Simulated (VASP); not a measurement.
# FeCO3 (R-3c) in VASP: single point with r2SCAN

Aim: the single point of FeCO3 with r2SCAN.

Program: VASP 6.6.1. These are calculated values, not measurements. Logs are shortened: lines on timing, memory, paths and dates and some standing lists are left out, and cuts for length are marked.

**1. The cell of the first run**

The structure is trigonal, space group R-3c (No. 167). Conventional cell: a = 4.426 Å, b = 4.426 Å, c = 12.911 Å, α = 90.00°, β = 90.00°, γ = 120.00°. Fe (site symmetry -3) has 6 O at 1.91 Å within 2.5 Å. Within 1.7 Å of C (site symmetry 32) lie 3 O at 1.28 Å. O (site symmetry 2) has 1 C at 1.28 Å within 1.7 Å.

**2. Single point, r2SCAN**

Input file POSCAR:

```
FeCO3
1.0
    2.2128775700      1.2776010900      4.3038061700
   -2.2128775700      1.2776010900      4.3038061700
    0.0000000000     -2.5552123100      4.3038061700
Fe C O
2 2 6
Direct
    0.0000000000      0.0000000000      0.0000000000
    0.5000000000      0.5000000000      0.5000000000
    0.2500000000      0.2500000000      0.2500000000
    0.7500000000      0.7500000000      0.7500000000
    0.5385000000      0.9615000000      0.2500000000
    0.2500000000      0.5385000000      0.9615000000
    0.9615000000      0.2500000000      0.5385000000
    0.4615000000      0.0385000000      0.7500000000
    0.7500000000      0.4615000000      0.0385000000
    0.0385000000      0.7500000000      0.4615000000
```

Input file INCAR.step1:

```
SYSTEM = FeCO3
PREC = Accurate
ENCUT = 770
ISMEAR = -1
SIGMA = 0.0727
LREAL = .FALSE.
LASPH = .TRUE.
NELM = 120
NBANDS = 49
GGA = PE
ALGO = Normal
EDIFF = 1E-5
LWAVE = .TRUE.
LCHARG = .FALSE.
GGA_COMPAT = .FALSE.
```

Input file INCAR.step2:

```
SYSTEM = FeCO3
PREC = Accurate
ENCUT = 770
EDIFF = 1E-6
ISMEAR = -1
SIGMA = 0.0727
LREAL = .FALSE.
LASPH = .TRUE.
NELM = 120
ALGO = Normal
ISIF = 2
LWAVE = .FALSE.
LCHARG = .FALSE.
METAGGA = R2SCAN
LMIXTAU = .TRUE.
NBANDS = 49
ISTART = 1
GGA_COMPAT = .FALSE.
```

Input file KPOINTS:

```
regular mesh
0
G
  7 7 7
  0 0 0
```

Potentials or basis: VASP PAW PBE potentials, release 64 (Fe_sv, C, O).

Launch:

```
$ cat potpaw_PBE.64/Fe_sv/POTCAR potpaw_PBE.64/C/POTCAR potpaw_PBE.64/O/POTCAR > POTCAR
$ cp INCAR.step1 INCAR
$ mpirun -np 1 vasp_std > vasp.out
$ cp INCAR.step2 INCAR
$ mpirun -np 1 vasp_std > vasp.out
```

OUTCAR:

```text
SYSTEM = FeCO3
   PREC = Accurate
   ENCUT = 770
   EDIFF = 1E-6
   ISMEAR = -1
   LREAL = .FALSE.
   LASPH = .TRUE.
   NELM = 120
   ISIF = 2
   METAGGA = R2SCAN
   ISTART = 1

 ion  position               nearest neighbor table
   1  0.000  0.000  0.000-   5 1.91   8 1.91   7 1.91  10 1.91   9 1.91   6 1.91
   2  0.500  0.500  0.500-   5 1.91   8 1.91   6 1.91   9 1.91   7 1.91  10 1.91
   3  0.250  0.250  0.250-   6 1.28   7 1.28   5 1.28
   4  0.750  0.750  0.750-   9 1.28  10 1.28   8 1.28
   5  0.538  0.962  0.250-   3 1.28   2 1.91   1 1.91
   6  0.250  0.538  0.962-   3 1.28   2 1.91   1 1.91
   7  0.962  0.250  0.538-   3 1.28   1 1.91   2 1.91
   8  0.462  0.038  0.750-   4 1.28   2 1.91   1 1.91
   9  0.750  0.462  0.038-   4 1.28   2 1.91   1 1.91
  10  0.038  0.750  0.462-   4 1.28   1 1.91   2 1.91

  LATTYP: Found a trigonal (rhomboedric) cell.
 ALAT       =     5.0051812389
 COS(alpha) =     0.6090644608

  Lattice vectors:

 A1 = (   2.2128775700,   1.2776010900,   4.3038061700)
 A2 = (  -2.2128775700,   1.2776010900,   4.3038061700)
 A3 = (   0.0000000000,  -2.5552123100,   4.3038061700)

Analysis of symmetry for initial positions (statically):
=====================================================================
 Subroutine PRICEL returns:
 Original cell was already a primitive cell.

 Routine SETGRP: Setting up the symmetry group for a
 trigonal (rhombohedral) supercell.

 Subroutine GETGRP returns: Found 12 space group operations
 (whereof  6 operations were pure point group operations)
 out of a pool of 12 trial point group operations.

The static configuration has the point symmetry S_6 .
 The point group associated with its full space group is D_3d.

Analysis of symmetry for dynamics (positions and initial velocities):
=====================================================================
 Subroutine PRICEL returns:
 Original cell was already a primitive cell.

 Routine SETGRP: Setting up the symmetry group for a
 trigonal (rhombohedral) supercell.

 Subroutine GETGRP returns: Found 12 space group operations
 (whereof  6 operations were pure point group operations)
 out of a pool of 12 trial point group operations.

The dynamic configuration has the point symmetry S_6 .
 The point group associated with its full space group is D_3d.

 Subroutine INISYM returns: Found 12 space group operations
 (whereof  6 operations are pure point group operations),
 and found     1 'primitive' translations

----------------------------------------------------------------------------------------

                                     Primitive cell

  volume of cell :      73.0059

  direct lattice vectors                    reciprocal lattice vectors
     2.212877570  1.277601090  4.303806170     0.225950141  0.130452477  0.077450926
    -2.212877570  1.277601090  4.303806170    -0.225950141  0.130452477  0.077450926
     0.000000000 -2.555212310  4.303806170     0.000000000 -0.260904953  0.077450619

  length of vectors
     5.005181239  5.005181239  5.005183063     0.272157971  0.272157971  0.272158029

  position of ions in fractional coordinates (direct lattice)
     0.000000000  0.000000000  0.000000000
     0.500000000  0.500000000  0.500000000
     0.250000000  0.250000000  0.250000000
     0.750000000  0.750000000  0.750000000
     0.538500000  0.961500000  0.250000000
     0.250000000  0.538500000  0.961500000
     0.961500000  0.250000000  0.538500000
     0.461500000  0.038500000  0.750000000
     0.750000000  0.461500000  0.038500000
     0.038500000  0.750000000  0.461500000

  ion indices of the primitive-cell ions
   primitive index   ion index
                 1           1
                 2           2
                 3           3
                 4           4
                 5           5
                 6           6
                 7           7
                 8           8
                 9           9
                10          10

----------------------------------------------------------------------------------------

 KPOINTS: regular mesh

Automatic generation of k-mesh.
 Grid dimensions read from file:
 generate k-points for:    7    7    7

 Generating k-lattice:

  Cartesian coordinates                     Fractional coordinates (reciprocal lattice)
     0.032278592  0.018636068  0.011064418     0.142857143  0.000000000  0.000000000
    -0.032278592  0.018636068  0.011064418     0.000000000  0.142857143  0.000000000
     0.000000000 -0.037272136  0.011064374     0.000000000  0.000000000  0.142857143

  Length of vectors
     0.038879710  0.038879710  0.038879718

  Shift w.r.t. Gamma in fractional coordinates (k-lattice)
     0.000000000  0.000000000  0.000000000

 Subroutine IBZKPT returns following result:
 ===========================================

 Found     44 irreducible k-points:

 Following reciprocal coordinates:
            Coordinates               Weight
  0.000000  0.000000  0.000000      1.000000
  0.142857  0.000000 -0.000000      6.000000
  0.285714  0.000000  0.000000      6.000000
  0.428571  0.000000 -0.000000      6.000000
  0.142857  0.142857 -0.000000      6.000000
  0.285714  0.142857 -0.000000     12.000000
[... 16 lines left out ...]
  0.285714  0.285714  0.142857      6.000000
  0.428571  0.285714  0.142857     12.000000
 [... further k-points ...]
   k-points           NKPTS =     44   k-points in BZ     NKDIM =     44   number of bands    NBANDS=     49
   number of dos      NEDOS =    301   number of ions     NIONS =     10
   total plane-waves  NPLWV = 110592
   dimension x,y,z NGX =    48 NGY =   48 NGZ =   48
   dimension x,y,z NGXF=    96 NGYF=   96 NGZF=   96
   ions per type =               2   2   6
   NGX,Y,Z   is equivalent  to a cutoff of  15.94, 15.94, 15.94 a.u.
   NGXF,Y,Z  is equivalent  to a cutoff of  31.89, 31.89, 31.89 a.u.
 SYSTEM =  FeCO3
   PREC   = accura    normal or accurate (medium, high low for compatibility)
   ISTART =      1    job   : 0-new  1-cont  2-samecut
   ICHARG =      0    charge: 1-file 2-atom 10-const
   ISPIN  =      1    spin polarized calculation?
   LNONCOLLINEAR =      F non collinear calculations
   LSORBIT =      F    spin-orbit coupling
   LASPH  =      T    aspherical Exc in radial PAW
   ENCUT  =  770.0 eV  56.59 Ry    7.52 a.u.  11.32 11.32 11.32*2*pi/ulx,y,z
   NELM   =    120;   NELMIN=  2; NELMDL=  0     # of ELM steps
   EDIFF  = 0.1E-05   stopping-criterion for ELM
   LREAL  =      F    real-space projection
   EDIFFG = 0.1E-04   stopping-criterion for IOM
   NSW    =      0    number of steps for IOM
   IBRION =     -1    ionic relax: 0-MD 1-quasi-New 2-CG
   NFREE  =      0    steps in history (QN), initial steepest desc. (CG)
   ISIF   =      2    stress and relaxation
   ISYM   =      2    0-nonsym 1-usesym 2-fastsym
   POTIM  = 0.5000    time-step for ionic-motion
   TEBEG  =    0.0;   TEEND  =   0.0 temperature during run
   PSTRESS=    0.0 pullay stress
   NELECT =      76.0000    total number of electrons
   NUPDOWN=      -1.0000    fix difference up-down
   EMIN   =  10.00;   EMAX   =-10.00  energy-range for DOS
   EFERMI =   0.00;   METHOD = LEGACY
   ISMEAR =    -1;   SIGMA  =   0.07  broadening in eV -4-tet -1-fermi 0-gaus
   EFERMI_NEDOS =   21; number of points for ismear=-14 and -15
   IALGO  =     38    algorithm
   IMIX   =      4    mixing-type and parameters
     AMIX     =   0.40;   BMIX     =  1.00
     AMIX_MAG =   1.60;   BMIX_MAG =  1.00
  volume/ion in A,a.u.               =       7.30        49.27
  Fermi-wavevector in a.u.,A,eV,Ry     =   1.659180  3.135395 37.455172  2.752877
  Thomas-Fermi vector in A             =   2.746633
   LORBIT       =      0    0 simple, 1 ext, 2 COOP (PROOUT), +10 PAW based schemes
   METAGGA = R2SCAN    functional components
   LHFCALC =     F    Hartree Fock is set to
   AEXX    =    0.0000 exact exchange contribution
   IVDW    =     0    specifies the selected vdW correction
   LEPSILON=     F    determine dielectric tensor
   LRPA    =     F    only Hartree local field effects (RPA)
 non-spin polarized calculation
  energy-cutoff  :      770.00
  volume of cell :       73.01
 maximum number of plane-waves:      3561
 NGX is ok and might be reduce to    48
   NGX = 23   NGY = 23   NGZ = 23

 number of electron      75.9999992 magnetization

 Free energy of the ion-electron system (eV)
  ---------------------------------------------------
  ext. energy  EPLUGINS =         0.00000000
  ---------------------------------------------------
  free energy    TOTEN  =       -96.13691347 eV

  energy without entropy =      -96.13688690  energy(sigma->0) =      -96.13690019

 E-fermi :   9.8425     XC(G=0): -13.6619

 val. band max:        9.0582069025   @ k =  -0.2857  -0.4286   0.1429
 cond. band min:      10.4944288836   @ k =  -0.1429   0.1429   0.1429
 fundamental gap:      1.4362219811
 Fermi energy:         9.8424835999

 k-point     1 :       0.0000    0.0000    0.0000
  band No.  band energies     occupation
      1     -80.4485      2.00000
      2     -80.4466      2.00000
      3     -45.3175      2.00000
      4     -45.3175      2.00000
      5     -45.3081      2.00000
      6     -45.3053      2.00000
[... 41 lines left out ...]
     48      21.5002      0.00000
     49      21.5003      0.00000

 k-point     2 :       0.1429    0.0000   -0.0000
  band No.  band energies     occupation
      1     -80.4484      2.00000
      2     -80.4467      2.00000
      3     -45.3170      2.00000
      4     -45.3170      2.00000
      5     -45.3072      2.00000
      6     -45.3061      2.00000
[... 41 lines left out ...]
     48      20.5744      0.00000
     49      21.2750      0.00000

 k-point     3 :       0.2857    0.0000    0.0000
  band No.  band energies     occupation
      1     -80.4482      2.00000
      2     -80.4470      2.00000
      3     -45.3156      2.00000
      4     -45.3153      2.00000
      5     -45.3080      2.00000
      6     -45.3078      2.00000
[... 41 lines left out ...]
     48      20.0247      0.00000
     49      20.7841      0.00000

 k-point     4 :       0.4286    0.0000   -0.0000
  band No.  band energies     occupation
      1     -80.4478      2.00000
      2     -80.4474      2.00000
      3     -45.3134      2.00000
      4     -45.3130      2.00000
      5     -45.3107      2.00000
      6     -45.3103      2.00000
[... 977 lines left out ...]
     48      20.1824      0.00000
     49      21.0503      0.00000

 k-point    23 :       0.2857    0.2857    0.1429
  band No.  band energies     occupation
      1     -80.4482      2.00000
      2     -80.4469      2.00000
      3     -45.3175      2.00000
      4     -45.3147      2.00000
      5     -45.3099      2.00000
      6     -45.3055      2.00000
[... 41 lines left out ...]
     48      20.4616      0.00000
     49      21.6567      0.00000

 k-point    24 :       0.4286    0.2857    0.1429
  band No.  band energies     occupation
      1     -80.4480      2.00000
      2     -80.4471      2.00000
      3     -45.3179      2.00000
      4     -45.3131      2.00000
      5     -45.3128      2.00000
      6     -45.3060      2.00000
[... 41 lines left out ...]
     48      20.1028      0.00000
     49      20.8803      0.00000

 [... further k-points ...]

------------------------ aborting loop because EDIFF is reached ----------------------------------------

  FORCE on cell =-STRESS in cart. coord.  units (eV):
  Direction    XX          YY          ZZ          XY          YZ          ZX
  --------------------------------------------------------------------------------------
  -------------------------------------------------------------------------------------
  Total       11.6417615     11.6417434     12.4946619      0.0000000     -0.0000098     -0.0000000
  in kB      255.4885959    255.4881983    274.2062370      0.0000000     -0.0002151     -0.0000000
  external PRESSURE =     261.7276771 kB  Pullay stress =       0.0000000 kB

 VOLUME and BASIS-vectors are now :
 -----------------------------------------------------------------------------
  energy-cutoff  :      770.00
  volume of cell :       73.01
      direct lattice vectors                 reciprocal lattice vectors
     2.212877570  1.277601090  4.303806170     0.225950141  0.130452477  0.077450926
    -2.212877570  1.277601090  4.303806170    -0.225950141  0.130452477  0.077450926
     0.000000000 -2.555212310  4.303806170     0.000000000 -0.260904953  0.077450619

 POSITION                                       TOTAL-FORCE (eV/Angst)
 -----------------------------------------------------------------------------------
      0.00000      0.00000      0.00000        -0.000000     -0.000000      0.000000
      0.00000     -0.00001      6.45571        -0.000000      0.000000      0.000000
      0.00000     -0.00000      3.22785         0.000000     -0.000000      0.000000
      0.00000     -0.00001      9.68356        -0.000000      0.000000      0.000000
     -0.93605      1.27760      7.53166         0.251671     -0.000000     -0.000000
     -0.63842     -1.44945      7.53166        -0.125836      0.217954      0.000000
      1.57446      0.17183      7.53166        -0.125836     -0.217954      0.000000
      0.93605     -1.27761      5.37976        -0.251671      0.000000      0.000000
      0.63842      1.44944      5.37976         0.125836     -0.217954      0.000000
     -1.57446     -0.17184      5.37976         0.125836      0.217954      0.000000
 -----------------------------------------------------------------------------------
    total drift:                               -0.000000      0.000000     -0.000000

  FREE ENERGIE OF THE ION-ELECTRON SYSTEM (eV)
  ---------------------------------------------------
  free  energy   TOTEN  =       -96.1369134716 eV

  energy  without entropy=      -96.1368868984  energy(sigma->0) =      -96.13690019
```

Run time: 14 min. Hardware: 1 thread of Intel Xeon Platinum 8488C (Sapphire Rapids), shared host; peak memory 0.5 GiB.

Results:

```
Free energy            : -96.1369 eV
Pressure               : 26.2 GPa
Largest force          : 0.252 eV/Å
Band gap on the k mesh : 1.44 eV (least direct gap 1.57 eV)
```

Forces in eV/Å, atoms in the order of the input:
```
Fe   0.000  0.000  0.000
Fe   0.000  0.000  0.000
C    0.000  0.000  0.000
C    0.000  0.000  0.000
O    0.252  0.000  0.000
O   -0.126  0.218  0.000
O   -0.126 -0.218  0.000
O   -0.252  0.000  0.000
O    0.126 -0.218  0.000
O    0.126  0.218  0.000
```

Levels at points of the mesh, in eV from the valence-band top:
```tsv
k point	band 35	band 36	band 37	band 38	band 39	band 40	band 41	band 42
(0.00, 0.00, 0.00)	-0.64	-0.49	-0.49	-0.33	2.26	2.26	2.31	3.22
```

Caveat: the cell stands under pressure; the PAW data sets were made with another functional, which shifts forces and pressure a little; the run has no spin polarisation. r2SCAN opens gaps a little over a GGA but as a rule still falls short of measured ones.
